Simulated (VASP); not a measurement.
# LiMg (Cm) in VASP: a series of runs

The runs below take LiMg through electric field gradients, with r2SCAN.

All numbers are computed with VASP 6.6.1; they aren't measurements. Logs are shortened: lines on timing, memory, paths and dates and some standing lists are left out, and cuts for length are marked.

## 1. The cell of the first run

Symmetry: Cm, No. 8, monoclinic system. The conventional cell has a = 4.777 Å, b = 4.777 Å, c = 3.553 Å, α = 90.00°, β = 90.00°, γ = 90.00°. Within 3.6 Å of Li (site symmetry m) lie 8 Mg at 2.44 to 3.51 Å and 6 Li at 3.38 to 3.55 Å. Mg (site symmetry m) has 8 Li at 2.44 to 3.51 Å and 6 Mg at 3.38 to 3.55 Å within 3.6 Å.

## 2. Electric field gradients, r2SCAN (shortest bond scaled by 0.82)

Contents of POSCAR:

```
LiMg
1.0
    3.3781850000      0.0000000000      0.0000000000
    0.0000000000      3.3781850000      0.0000000000
    0.0000000000      0.0000000000      3.5526100000
Li Mg
1 1
Direct
   -0.0450000000     -0.0450000000     -0.0450000000
    0.5450000000      0.5450000000      0.5450000000
```

Contents of INCAR.step1:

```
  PREC = Accurate
  ENCUT = 520
  ISMEAR = -1
  SIGMA = 0.05
  LREAL = F
  LASPH = T
  NELM = 100
  NBANDS = 10
  GGA = PE
  ALGO = Normal
  EDIFF = 1E-4
  LWAVE = T
  LCHARG = F
```

Contents of INCAR.step2:

```
  PREC = Accurate
  ENCUT = 520
  EDIFF = 1E-8
  ISMEAR = -1
  SIGMA = 0.05
  LREAL = F
  LASPH = T
  NELM = 100
  ALGO = Normal
  ISIF = 2
  LWAVE = F
  LCHARG = F
  METAGGA = R2SCAN
  LMIXTAU = T
  LEFG = T
  NBANDS = 10
  ISTART = 1
```

Contents of KPOINTS:

```
regular mesh
0
Gamma
  9 9 9
```

Potentials or basis: VASP PAW PBE potentials, release 64 (Li_sv, Mg).

On the command line:

```console
> cat potpaw_PBE.64/Li_sv/POTCAR potpaw_PBE.64/Mg/POTCAR > POTCAR
> cp INCAR.step1 INCAR
> mpirun -np 1 vasp_std > vasp.out
> cp INCAR.step2 INCAR
> mpirun -np 1 vasp_std > vasp.out
```

OUTCAR:

```text
PREC = Accurate
   ENCUT = 520
   EDIFF = 1E-8
   ISMEAR = -1
   LREAL = F
   LASPH = T
   NELM = 100
   ISIF = 2
   METAGGA = R2SCAN
   ISTART = 1

 ion  position               nearest neighbor table
   1  0.955  0.955  0.955-   2 2.44   2 2.83   2 2.83   2 2.87
   2  0.545  0.545  0.545-   1 2.44   1 2.83   1 2.83   1 2.87

  LATTYP: Found a simple tetragonal cell.
 ALAT       =     3.3781850000
 C/A-ratio  =     1.0516327555

  Lattice vectors:

 A1 = (   3.3781850000,   0.0000000000,   0.0000000000)
 A2 = (   0.0000000000,   3.3781850000,   0.0000000000)
 A3 = (   0.0000000000,   0.0000000000,   3.5526100000)

Analysis of symmetry for initial positions (statically):
=====================================================================
 Subroutine PRICEL returns:
 Original cell was already a primitive cell.

 Routine SETGRP: Setting up the symmetry group for a
 simple tetragonal supercell.

 Subroutine GETGRP returns: Found  2 space group operations
 (whereof  2 operations were pure point group operations)
 out of a pool of 16 trial point group operations.

The static configuration has the point symmetry C_1h.

Analysis of symmetry for dynamics (positions and initial velocities):
=====================================================================
 Subroutine PRICEL returns:
 Original cell was already a primitive cell.

 Routine SETGRP: Setting up the symmetry group for a
 simple tetragonal supercell.

 Subroutine GETGRP returns: Found  2 space group operations
 (whereof  2 operations were pure point group operations)
 out of a pool of 16 trial point group operations.

The dynamic configuration has the point symmetry C_1h.

 Subroutine INISYM returns: Found  2 space group operations
 (whereof  2 operations are pure point group operations),
 and found     1 'primitive' translations

----------------------------------------------------------------------------------------

                                     Primitive cell

  volume of cell :      40.5429

  direct lattice vectors                    reciprocal lattice vectors
     3.378185000  0.000000000  0.000000000     0.296016944  0.000000000  0.000000000
     0.000000000  3.378185000  0.000000000     0.000000000  0.296016944  0.000000000
     0.000000000  0.000000000  3.552610000     0.000000000  0.000000000  0.281483191

  length of vectors
[... 130 lines left out ...]
 E-fermi :   1.7430     XC(G=0):  -8.5294

 val. band max:        1.7410555028   @ k =   0.4444   0.2222   0.4444
 cond. band min:       1.7444053893   @ k =  -0.1111   0.3333   0.1111
 fundamental gap:      0.0033498865
 Fermi energy:         1.7429738320

 k-point     1 :       0.0000    0.0000    0.0000
  band No.  band energies     occupation
      1     -46.0596      2.00000
      2      -4.1356      2.00000
      3       6.4224      0.00000
      4       7.4574      0.00000
      5       7.5317      0.00000
      6       7.8540      0.00000
      7       8.3563      0.00000
      8      13.5613      0.00000
      9      18.4739      0.00000
     10      18.5831      0.00000
[... 287 lines left out ...]
 k-point    24 :       0.4444    0.4444    0.0000
  band No.  band energies     occupation
      1     -46.0552      2.00000
      2       0.5855      2.00000
      3       1.3421      1.99934
      4       3.1329      0.00000
      5       4.5092      0.00000
      6      11.0262      0.00000
      7      12.8358      0.00000
      8      13.0604      0.00000
      9      13.7929      0.00000
     10      14.0654      0.00000

 [... further k-points ...]

------------------------ aborting loop because EDIFF is reached ----------------------------------------

  FORCE on cell =-STRESS in cart. coord.  units (eV):
  Direction    XX          YY          ZZ          XY          YZ          ZX
  --------------------------------------------------------------------------------------
  -------------------------------------------------------------------------------------
  Total        0.3966685      0.3966685      0.5347769      0.4160226      0.4574581      0.4574599
  in kB       15.6755916     15.6755916     21.1333717     16.4404273     18.0778816     18.0779513
  external PRESSURE =      17.4948516 kB  Pullay stress =       0.0000000 kB

 VOLUME and BASIS-vectors are now :
 -----------------------------------------------------------------------------
  energy-cutoff  :      520.00
  volume of cell :       40.54
      direct lattice vectors                 reciprocal lattice vectors
     3.378185000  0.000000000  0.000000000     0.296016944  0.000000000  0.000000000
     0.000000000  3.378185000  0.000000000     0.000000000  0.296016944  0.000000000
     0.000000000  0.000000000  3.552610000     0.000000000  0.000000000  0.281483191

 POSITION                                       TOTAL-FORCE (eV/Angst)
 -----------------------------------------------------------------------------------
      3.22617      3.22617      3.39274         0.799357      0.799357      0.873469
      1.84111      1.84111      1.93617        -0.799357     -0.799357     -0.873469
 -----------------------------------------------------------------------------------
    total drift:                                0.000804      0.000804     -0.035423

  FREE ENERGIE OF THE ION-ELECTRON SYSTEM (eV)
  ---------------------------------------------------
  free  energy   TOTEN  =        -6.2866519069 eV

  energy  without entropy=       -6.2778511462  energy(sigma->0) =       -6.28225153

 Electric field gradients (V/A^2)
---------------------------------------------------------------------
 ion       V_xx      V_yy      V_zz      V_xy      V_xz      V_yz
---------------------------------------------------------------------
   1      -0.001    -0.001     0.002     0.320     0.374     0.374
   2      -0.194    -0.194     0.388     0.464     0.796     0.796
---------------------------------------------------------------------

 Electric field gradients after diagonalization (V/A^2)
 (convention: |V_zz| > |V_xx| > |V_yy|)
----------------------------------------------------------------------
 ion       V_xx      V_yy      V_zz     asymmetry (V_yy - V_xx)/ V_zz
----------------------------------------------------------------------
   1      -0.391    -0.321     0.712       0.099
   2      -0.798    -0.658     1.456       0.096
----------------------------------------------------------------------

           NMR quadrupolar parameters

 Cq : quadrupolar parameter    Cq=e*Q*V_zz/h
 eta: asymmetry parameters     (V_yy - V_xx)/ V_zz
 Q  : nuclear electric quadrupole moment in mb (millibarn)
----------------------------------------------------------------------
 ion       Cq(MHz)       eta       Q (mb)
----------------------------------------------------------------------
   1       0.002       0.099       1.000
   2       0.004       0.096       1.000
----------------------------------------------------------------------
```

OUTCAR.step1:

```text
PREC = Accurate
   ENCUT = 520
   ISMEAR = -1
   LREAL = F
   LASPH = T
   NELM = 100
[... 532 lines left out ...]
 -----------------------------------------------------------------------------------
      3.22617      3.22617      3.39274         0.737990      0.737990      0.818207
      1.84111      1.84111      1.93617        -0.737990     -0.737990     -0.818207
 -----------------------------------------------------------------------------------
    total drift:                               -0.000833     -0.000833     -0.001416

  FREE ENERGIE OF THE ION-ELECTRON SYSTEM (eV)
  ---------------------------------------------------
  free  energy   TOTEN  =        -3.2094319498 eV

  energy  without entropy=       -3.2003954499  energy(sigma->0) =       -3.20491370
```

OSZICAR.step1:

```text
N       E                     dE             d eps       ncg     rms          rms(c)
DAV:   1     0.492166607453E+01    0.49217E+01   -0.13165E+03  4100   0.360E+02
DAV:   2    -0.222970124456E+01   -0.71514E+01   -0.69420E+01  5160   0.609E+01
DAV:   3    -0.322515610474E+01   -0.99545E+00   -0.98882E+00  6146   0.155E+01
DAV:   4    -0.326481472912E+01   -0.39659E-01   -0.39453E-01  5342   0.341E+00
DAV:   5    -0.326543805773E+01   -0.62333E-03   -0.62327E-03  5542   0.417E-01    0.913E-01
DAV:   6    -0.323160418444E+01    0.33834E-01   -0.13264E-02  4980   0.357E-01    0.564E-01
DAV:   7    -0.320940310928E+01    0.22201E-01   -0.36329E-02  5022   0.603E-01    0.567E-02
DAV:   8    -0.320943393566E+01   -0.30826E-04   -0.13819E-03  4786   0.184E-01    0.169E-02
DAV:   9    -0.320943194975E+01    0.19859E-05   -0.18004E-05  3318   0.259E-02
   1 F= -.32094319E+01 E0= -.32049137E+01  d E =-.903650E-02
```

Wall time 3.7 min (1 thread of Intel Xeon 6975P-C (Granite Rapids), shared host); peak memory 0.22 GiB.

Results:

```
Free energy                             : -6.2867 eV
Largest force                           : 1.429 eV/Å
Band gap on the k mesh                  : zero (an odd number of electrons rules out a gap without spin polarisation)
Largest electric field gradient by atom : Li +0.7; Mg +1.5 V/Å²
```

Forces on the atoms (eV/Å):
```
Li   0.799  0.799  0.873
Mg  -0.799 -0.799 -0.873
```

Levels at points of the mesh, in eV from the Fermi level:
```
           k point  band 1  band 2  band 3  band 4  band 5  band 6  band 7
(0.00, 0.00, 0.00)  -47.80   -5.88    4.68    5.71    5.79    6.11    6.61
```

Electric field gradients, principal values (V/Å²):
```
atom   least  middle  greatest (by size)
1 Li  -0.321  -0.391               0.712
2 Mg  -0.658  -0.798               1.456
```

Caveat: the cell differs from its parent crystal (shortest bond scaled by 0.82); the cutoff is under 1.25 times the usual one of these potentials, so pressure, stress and relaxed cells hold a basis-set (Pulay) error; without QUAD_EFG the Cq values of the log hold for a quadrupole moment of 1 mb, not for the nuclei; the PAW data sets were made with another functional, which shifts forces and pressure a little.

## 3. Electric field gradients, r2SCAN (shortest bond scaled by 0.7)

Contents of POSCAR:

```
LiMg
1.0
    3.3781850000      0.0000000000      0.0000000000
    0.0000000000      3.3781850000      0.0000000000
    0.0000000000      0.0000000000      3.5526100000
Li Mg
1 1
Direct
   -0.0750000000     -0.0750000000     -0.0750000000
    0.5750000000      0.5750000000      0.5750000000
```

Contents of INCAR.step1:

```
  PREC = Accurate
  ENCUT = 520
  ISMEAR = -1
  SIGMA = 0.05
  LREAL = False
  LASPH = True
  NELM = 80
  NBANDS = 10
  GGA = PE
  ALGO = Normal
  EDIFF = 1E-4
  LWAVE = True
  LCHARG = False
```

Contents of INCAR.step2:

```
  PREC = Accurate
  ENCUT = 520
  EDIFF = 1E-8
  ISMEAR = -1
  SIGMA = 0.05
  LREAL = False
  LASPH = True
  NELM = 80
  ALGO = Normal
  ISIF = 2
  LWAVE = False
  LCHARG = False
  METAGGA = R2SCAN
  LMIXTAU = True
  LEFG = True
  NBANDS = 10
  ISTART = 1
```

KPOINTS is that of step 2.

Potentials or basis: VASP PAW PBE potentials, release 64 (Li_sv, Mg).

On the command line:

```console
> cat potpaw_PBE.64/Li_sv/POTCAR potpaw_PBE.64/Mg/POTCAR > POTCAR
> cp INCAR.step1 INCAR
> mpirun -np 1 vasp_std > vasp.out
> cp INCAR.step2 INCAR
> mpirun -np 1 vasp_std > vasp.out
```

OUTCAR:

```text
PREC = Accurate
   ENCUT = 520
   EDIFF = 1E-8
   ISMEAR = -1
   LREAL = False
   LASPH = True
   NELM = 80
   ISIF = 2
   METAGGA = R2SCAN
   ISTART = 1

 ion  position               nearest neighbor table
   1  0.925  0.925  0.925-   2 2.08   2 2.79   2 2.79   2 2.85
   2  0.575  0.575  0.575-   1 2.08   1 2.79   1 2.79   1 2.85

  LATTYP: Found a simple tetragonal cell.
 ALAT       =     3.3781850000
 C/A-ratio  =     1.0516327555

  Lattice vectors:

 A1 = (   3.3781850000,   0.0000000000,   0.0000000000)
 A2 = (   0.0000000000,   3.3781850000,   0.0000000000)
 A3 = (   0.0000000000,   0.0000000000,   3.5526100000)

Analysis of symmetry for initial positions (statically):
=====================================================================
 Subroutine PRICEL returns:
 Original cell was already a primitive cell.

 Routine SETGRP: Setting up the symmetry group for a
 simple tetragonal supercell.

[... 500 lines left out ...]
  volume of cell :       40.54
      direct lattice vectors                 reciprocal lattice vectors
     3.378185000  0.000000000  0.000000000     0.296016944  0.000000000  0.000000000
     0.000000000  3.378185000  0.000000000     0.000000000  0.296016944  0.000000000
     0.000000000  0.000000000  3.552610000     0.000000000  0.000000000  0.281483191

 POSITION                                       TOTAL-FORCE (eV/Angst)
 -----------------------------------------------------------------------------------
      3.12482      3.12482      3.28616         1.785268      1.785268      1.950099
      1.94246      1.94246      2.04275        -1.785268     -1.785268     -1.950099
 -----------------------------------------------------------------------------------
    total drift:                                0.008551      0.008551     -0.024855

  FREE ENERGIE OF THE ION-ELECTRON SYSTEM (eV)
  ---------------------------------------------------
  free  energy   TOTEN  =        -5.4863812172 eV

  energy  without entropy=       -5.4776140415  energy(sigma->0) =       -5.48199763

 Electric field gradients (V/A^2)
---------------------------------------------------------------------
 ion       V_xx      V_yy      V_zz      V_xy      V_xz      V_yz
---------------------------------------------------------------------
   1      -0.039    -0.039     0.078     1.296     1.426     1.426
   2      -0.435    -0.435     0.871     3.140     3.918     3.918
---------------------------------------------------------------------

 Electric field gradients after diagonalization (V/A^2)
 (convention: |V_zz| > |V_xx| > |V_yy|)
----------------------------------------------------------------------
 ion       V_xx      V_yy      V_zz     asymmetry (V_yy - V_xx)/ V_zz
----------------------------------------------------------------------
   1      -1.434    -1.335     2.769       0.036
   2      -3.828    -3.576     7.404       0.034
----------------------------------------------------------------------

           NMR quadrupolar parameters

 Cq : quadrupolar parameter    Cq=e*Q*V_zz/h
 eta: asymmetry parameters     (V_yy - V_xx)/ V_zz
 Q  : nuclear electric quadrupole moment in mb (millibarn)
----------------------------------------------------------------------
 ion       Cq(MHz)       eta       Q (mb)
----------------------------------------------------------------------
   1       0.007       0.036       1.000
   2       0.018       0.034       1.000
----------------------------------------------------------------------
```

It took 3.3 min on 1 thread of Intel Xeon 6975P-C (Granite Rapids), shared host; peak memory 0.22 GiB.

Results:

* Free energy: -5.4864 eV
* Largest force: 3.190 eV/Å
* Band gap on the k mesh: zero (an odd number of electrons rules out a gap without spin polarisation)
* Largest electric field gradient by atom: Li +2.8; Mg +7.4 V/Å²

Forces in eV/Å, atoms in the order of the input:
```
Li   1.785  1.785  1.950
Mg  -1.785 -1.785 -1.950
```

Levels at points of the mesh, in eV from the Fermi level:
```
           k point  band 1  band 2  band 3  band 4  band 5  band 6  band 7
(0.00, 0.00, 0.00)  -48.27   -5.81    4.66    5.52    5.68    6.35    6.69
```

Electric field gradients, principal values (V/Å²):
```csv
atom,least,middle,greatest (by size)
1 Li,-1.335,-1.434,2.769
2 Mg,-3.576,-3.828,7.404
```

Caveat: the cell differs from its parent crystal (shortest bond scaled by 0.7); the cutoff is under 1.25 times the usual one of these potentials, so pressure, stress and relaxed cells hold a basis-set (Pulay) error; without QUAD_EFG the Cq values of the log hold for a quadrupole moment of 1 mb, not for the nuclei; the PAW data sets were made with another functional, which shifts forces and pressure a little.

(Continued in part 2 of 2.)
